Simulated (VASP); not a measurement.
# Si (P6_3/mmc) in VASP: a series of runs

The runs below take Si through single point, with r2SCAN.

Program: VASP 6.6.1. These are calculated values, not measurements. Logs are shortened: lines on timing, memory, paths and dates and some standing lists are left out, and cuts for length are marked.

**1. The cell of the first run**

It takes space group P6_3/mmc (No. 194, hexagonal). Conventional cell: a = 3.774 Å, b = 3.774 Å, c = 6.342 Å, α = 90.00°, β = 90.00°, γ = 120.00°. Within 3.1 Å of Si (site symmetry 3m) lie 4 Si at 2.32 to 2.37 Å.

**2. Single point, r2SCAN (strain -0.0150 x Voigt [1, 1, 0, 0, 0, 0])**

Input file POSCAR:

```
Si
1.0
    3.7744297328      0.0000000000      0.0000000000
   -1.8872148664      3.2687520334      0.0000000000
    0.0000000000      0.0000000000      6.3418199288
Si
4
Direct
    0.3333333333      0.6666666667      0.0630908785
    0.6666666667      0.3333333333      0.5630908785
    0.3333333333      0.6666666667      0.4369091215
    0.6666666667      0.3333333333      0.9369091215
```

Input file INCAR.step1:

```
SYSTEM = Si
PREC = Accurate ; ENCUT = 520
ISMEAR = 0 ; SIGMA = 0.05
LREAL = .FALSE. ; LASPH = .TRUE.
NELM = 80 ; NBANDS = 16
GGA = PE ; ALGO = Normal
EDIFF = 1E-4 ; LWAVE = .TRUE.
LCHARG = .FALSE.
```

Input file INCAR.step2:

```
SYSTEM = Si
PREC = Accurate ; ENCUT = 520
EDIFF = 1E-6 ; ISMEAR = 0
SIGMA = 0.05 ; LREAL = .FALSE.
LASPH = .TRUE. ; NELM = 80
ALGO = Normal ; ISIF = 2
LWAVE = .FALSE. ; LCHARG = .FALSE.
METAGGA = R2SCAN ; LMIXTAU = .TRUE.
NBANDS = 16 ; ISTART = 1
```

Input file KPOINTS:

```
regular mesh
0
G
  12 12 4
  0 0 0
```

Potentials or basis: VASP PAW PBE potentials, release 64 (Si).

Command:

```bash
> cat potpaw_PBE.64/Si/POTCAR > POTCAR
> cp INCAR.step1 INCAR
> mpirun -np 1 vasp_std > vasp.out
> cp INCAR.step2 INCAR
> mpirun -np 1 vasp_std > vasp.out
```

OUTCAR:

```text
SYSTEM = Si
   PREC = Accurate
   ENCUT = 520
   EDIFF = 1E-6
   ISMEAR = 0
   LREAL = .FALSE.
   LASPH = .TRUE.
   NELM = 80
   ISIF = 2
   METAGGA = R2SCAN
   ISTART = 1

 ion  position               nearest neighbor table
   1  0.333  0.667  0.063-   4 2.32   4 2.32   4 2.32   3 2.37
   2  0.667  0.333  0.563-   3 2.32   3 2.32   3 2.32   4 2.37
   3  0.333  0.667  0.437-   2 2.32   2 2.32   2 2.32   1 2.37
   4  0.667  0.333  0.937-   1 2.32   1 2.32   1 2.32   2 2.37

  LATTYP: Found a hexagonal cell.
 ALAT       =     3.7744297328
 C/A-ratio  =     1.6802061179

  Lattice vectors:

 A1 = (   3.7744297328,   0.0000000000,   0.0000000000)
 A2 = (  -1.8872148664,   3.2687520334,   0.0000000000)
 A3 = (   0.0000000000,   0.0000000000,   6.3418199288)

Analysis of symmetry for initial positions (statically):
=====================================================================
 Subroutine PRICEL returns:
 Original cell was already a primitive cell.

 Routine SETGRP: Setting up the symmetry group for a
 hexagonal supercell.

 Subroutine GETGRP returns: Found 24 space group operations
 (whereof 12 operations were pure point group operations)
 out of a pool of 24 trial point group operations.

The static configuration has the point symmetry D_3d.
 The point group associated with its full space group is D_6h.

Analysis of symmetry for dynamics (positions and initial velocities):
=====================================================================
 Subroutine PRICEL returns:
 Original cell was already a primitive cell.

 Routine SETGRP: Setting up the symmetry group for a
 hexagonal supercell.

 Subroutine GETGRP returns: Found 24 space group operations
 (whereof 12 operations were pure point group operations)
 out of a pool of 24 trial point group operations.

The dynamic configuration has the point symmetry D_3d.
 The point group associated with its full space group is D_6h.

 Subroutine INISYM returns: Found 24 space group operations
 (whereof 12 operations are pure point group operations),
 and found     1 'primitive' translations

----------------------------------------------------------------------------------------

                                     Primitive cell

  volume of cell :      78.2433

  direct lattice vectors                    reciprocal lattice vectors
     3.774429733  0.000000000  0.000000000     0.264940685  0.152963576  0.000000000
    -1.887214866  3.268752033  0.000000000     0.000000000  0.305927152  0.000000000
     0.000000000  0.000000000  6.341819929     0.000000000  0.000000000  0.157683443

  length of vectors
     3.774429733  3.774429733  6.341819929     0.305927152  0.305927152  0.157683443

  position of ions in fractional coordinates (direct lattice)
     0.333333333  0.666666667  0.063090878
     0.666666667  0.333333333  0.563090878
     0.333333333  0.666666667  0.436909122
     0.666666667  0.333333333  0.936909122

  ion indices of the primitive-cell ions
   primitive index   ion index
                 1           1
                 2           2
                 3           3
                 4           4

----------------------------------------------------------------------------------------

 KPOINTS: regular mesh

Automatic generation of k-mesh.
 Grid dimensions read from file:
 generate k-points for:   12   12    4

 Generating k-lattice:

  Cartesian coordinates                     Fractional coordinates (reciprocal lattice)
     0.022078390  0.012746965  0.000000000     0.083333333  0.000000000  0.000000000
     0.000000000  0.025493929  0.000000000     0.000000000  0.083333333  0.000000000
     0.000000000  0.000000000  0.039420861     0.000000000  0.000000000  0.250000000

  Length of vectors
     0.025493929  0.025493929  0.039420861

  Shift w.r.t. Gamma in fractional coordinates (k-lattice)
     0.000000000  0.000000000  0.000000000

 Subroutine IBZKPT returns following result:
 ===========================================

 Found     57 irreducible k-points:

 Following reciprocal coordinates:
            Coordinates               Weight
  0.000000  0.000000  0.000000      1.000000
  0.083333  0.000000  0.000000      6.000000
  0.166667 -0.000000  0.000000      6.000000
  0.250000  0.000000  0.000000      6.000000
  0.333333 -0.000000  0.000000      6.000000
  0.416667 -0.000000  0.000000      6.000000
[... 16 lines left out ...]
  0.250000  0.000000  0.250000     12.000000
  0.333333 -0.000000  0.250000     12.000000
 [... further k-points ...]
   k-points           NKPTS =     57   k-points in BZ     NKDIM =     57   number of bands    NBANDS=     16
   number of dos      NEDOS =    301   number of ions     NIONS =      4
   total plane-waves  NPLWV =  37632
   dimension x,y,z NGX =    28 NGY =   28 NGZ =   48
   dimension x,y,z NGXF=    56 NGYF=   56 NGZF=   96
   ions per type =               4
   NGX,Y,Z   is equivalent  to a cutoff of  12.33, 12.33, 12.58 a.u.
   NGXF,Y,Z  is equivalent  to a cutoff of  24.67, 24.67, 25.17 a.u.
 SYSTEM =  Si
   PREC   = accura    normal or accurate (medium, high low for compatibility)
   ISTART =      1    job   : 0-new  1-cont  2-samecut
   ICHARG =      0    charge: 1-file 2-atom 10-const
   ISPIN  =      1    spin polarized calculation?
   LNONCOLLINEAR =      F non collinear calculations
   LSORBIT =      F    spin-orbit coupling
   LASPH  =      T    aspherical Exc in radial PAW
   ENCUT  =  520.0 eV  38.22 Ry    6.18 a.u.   7.02  7.02 11.79*2*pi/ulx,y,z
   NELM   =     80;   NELMIN=  2; NELMDL=  0     # of ELM steps
   EDIFF  = 0.1E-05   stopping-criterion for ELM
   LREAL  =      F    real-space projection
   EDIFFG = 0.1E-04   stopping-criterion for IOM
   NSW    =      0    number of steps for IOM
   IBRION =     -1    ionic relax: 0-MD 1-quasi-New 2-CG
   NFREE  =      0    steps in history (QN), initial steepest desc. (CG)
   ISIF   =      2    stress and relaxation
   ISYM   =      2    0-nonsym 1-usesym 2-fastsym
   POTIM  = 0.5000    time-step for ionic-motion
   TEBEG  =    0.0;   TEEND  =   0.0 temperature during run
   PSTRESS=    0.0 pullay stress
   NELECT =      16.0000    total number of electrons
   NUPDOWN=      -1.0000    fix difference up-down
   EMIN   =  10.00;   EMAX   =-10.00  energy-range for DOS
   EFERMI =   0.00;   METHOD = LEGACY
   ISMEAR =     0;   SIGMA  =   0.05  broadening in eV -4-tet -1-fermi 0-gaus
   EFERMI_NEDOS =   21; number of points for ismear=-14 and -15
   IALGO  =     38    algorithm
   IMIX   =      4    mixing-type and parameters
     AMIX     =   0.40;   BMIX     =  1.00
     AMIX_MAG =   1.60;   BMIX_MAG =  1.00
  volume/ion in A,a.u.               =      19.56       132.00
  Fermi-wavevector in a.u.,A,eV,Ry     =   0.964493  1.822627 12.656776  0.930247
  Thomas-Fermi vector in A             =   2.094129
   LORBIT       =      0    0 simple, 1 ext, 2 COOP (PROOUT), +10 PAW based schemes
   METAGGA = R2SCAN    functional components
   LHFCALC =     F    Hartree Fock is set to
   AEXX    =    0.0000 exact exchange contribution
   IVDW    =     0    specifies the selected vdW correction
   LEPSILON=     F    determine dielectric tensor
   LRPA    =     F    only Hartree local field effects (RPA)
 non-spin polarized calculation
 Gauss-broadening in eV      SIGMA  =   0.05
  energy-cutoff  :      520.00
  volume of cell :       78.24
 maximum number of plane-waves:      2124
 NGX is ok and might be reduce to    28
   NGX = 13   NGY = 13   NGZ = 23

 number of electron      16.0000000 magnetization

 Free energy of the ion-electron system (eV)
  ---------------------------------------------------
  ext. energy  EPLUGINS =         0.00000000
  ---------------------------------------------------
  free energy    TOTEN  =       -35.02101438 eV

  energy without entropy =      -35.02101438  energy(sigma->0) =      -35.02101438

 E-fermi :   6.5099     XC(G=0):  -9.9456

 val. band max:        6.2644387787   @ k =   0.0000   0.0000   0.0000
 cond. band min:       6.8903366851   @ k =   0.5000   0.0000   0.0000
 fundamental gap:      0.6258979064
 Fermi energy:         6.5099050358

 k-point     1 :       0.0000    0.0000    0.0000
  band No.  band energies     occupation
      1      -6.7316      2.00000
      2      -4.3706      2.00000
      3      -1.4034      2.00000
      4       4.6980      2.00000
      5       4.6980      2.00000
      6       5.8330      2.00000
[... 8 lines left out ...]
     15      10.7960      0.00000
     16      12.5947      0.00000

 k-point     2 :       0.0833    0.0000    0.0000
  band No.  band energies     occupation
      1      -6.6431      2.00000
      2      -4.2803      2.00000
      3      -1.3508      2.00000
      4       3.9942      2.00000
      5       4.5094      2.00000
      6       5.6415      2.00000
[... 8 lines left out ...]
     15      11.4532      0.00000
     16      12.0545      0.00000

 k-point     3 :       0.1667   -0.0000    0.0000
  band No.  band energies     occupation
      1      -6.3797      2.00000
      2      -4.0111      2.00000
      3      -1.2194      2.00000
      4       2.7165      2.00000
      5       4.0932      2.00000
      6       4.3565      2.00000
[... 8 lines left out ...]
     15      11.9849      0.00000
     16      12.3098      0.00000

 k-point     4 :       0.2500    0.0000    0.0000
  band No.  band energies     occupation
      1      -5.9494      2.00000
      2      -3.5697      2.00000
      3      -1.1356      2.00000
      4       1.5597      2.00000
      5       2.9498      2.00000
      6       3.6562      2.00000
[... 8 lines left out ...]
     15      12.7597      0.00000
     16      13.2560      0.00000
[... 324 lines left out ...]
 k-point    22 :       0.1667   -0.0000    0.2500
  band No.  band energies     occupation
      1      -6.1700      2.00000
      2      -4.6499      2.00000
      3      -0.2178      2.00000
      4       2.9301      2.00000
      5       3.5111      2.00000
      6       4.2611      2.00000
[... 8 lines left out ...]
     15      12.0683      0.00000
     16      12.8457      0.00000

 k-point    23 :       0.2500    0.0000    0.2500
  band No.  band energies     occupation
      1      -5.7409      2.00000
      2      -4.2236      2.00000
      3      -0.2504      2.00000
      4       1.8957      2.00000
      5       2.3010      2.00000
      6       3.8267      2.00000
[... 8 lines left out ...]
     15      12.6868      0.00000
     16      13.1688      0.00000

 k-point    24 :       0.3333   -0.0000    0.2500
  band No.  band energies     occupation
      1      -5.1673      2.00000
      2      -3.6627      2.00000
      3      -0.8198      2.00000
      4       1.0076      2.00000
      5       1.6354      2.00000
      6       3.4763      2.00000
[... 8 lines left out ...]
     15      13.8424      0.00000
     16      14.3388      0.00000

 [... further k-points ...]
[... 5 lines left out ...]
  --------------------------------------------------------------------------------------
  -------------------------------------------------------------------------------------
  Total        2.0300891      2.0300891      0.1814921      0.0000000      0.0000000      0.0000000
  in kB       41.5698487     41.5698487      3.7163884      0.0000000      0.0000000      0.0000000
  external PRESSURE =      28.9520286 kB  Pullay stress =       0.0000000 kB

 VOLUME and BASIS-vectors are now :
 -----------------------------------------------------------------------------
  energy-cutoff  :      520.00
  volume of cell :       78.24
      direct lattice vectors                 reciprocal lattice vectors
     3.774429733  0.000000000  0.000000000     0.264940685  0.152963576  0.000000000
    -1.887214866  3.268752033  0.000000000     0.000000000  0.305927152  0.000000000
     0.000000000  0.000000000  6.341819929     0.000000000  0.000000000  0.157683443

 POSITION                                       TOTAL-FORCE (eV/Angst)
 -----------------------------------------------------------------------------------
     -0.00000      2.17917      0.40011        -0.000000      0.000000      0.180944
      1.88721      1.08958      3.57102         0.000000     -0.000000      0.180944
     -0.00000      2.17917      2.77080        -0.000000      0.000000     -0.180944
      1.88721      1.08958      5.94171         0.000000      0.000000     -0.180944
 -----------------------------------------------------------------------------------
    total drift:                               -0.000000      0.000000     -0.000000

  FREE ENERGIE OF THE ION-ELECTRON SYSTEM (eV)
  ---------------------------------------------------
  free  energy   TOTEN  =       -35.0210143801 eV

  energy  without entropy=      -35.0210143801  energy(sigma->0) =      -35.02101438
```

Wall time 89 s (1 thread of Intel Xeon 6975P-C (Granite Rapids), shared host); peak memory 0.21 GiB.

Results:

```yaml
Free_energy: -35.0210 eV
Pressure: 2.9 GPa
Largest_force: 0.181 eV/Å
Band_gap_on_the_k_mesh: 0.63 eV, indirect (least direct gap 1.64 eV)
```

Forces in eV/Å, atoms in the order of the input:
```
Si   0.000  0.000  0.181
Si   0.000  0.000  0.181
Si   0.000  0.000 -0.181
Si   0.000  0.000 -0.181
```

Stress tensor (GPa, compression positive):
```
4.16 0.00 0.00
0.00 4.16 0.00
0.00 0.00 0.37
```

Caveat: the cell differs from its parent crystal (strain -0.0150 x Voigt [1, 1, 0, 0, 0, 0]); the PAW data sets were made with another functional, which shifts forces and pressure a little.

(Continued in part 2 of 2.)
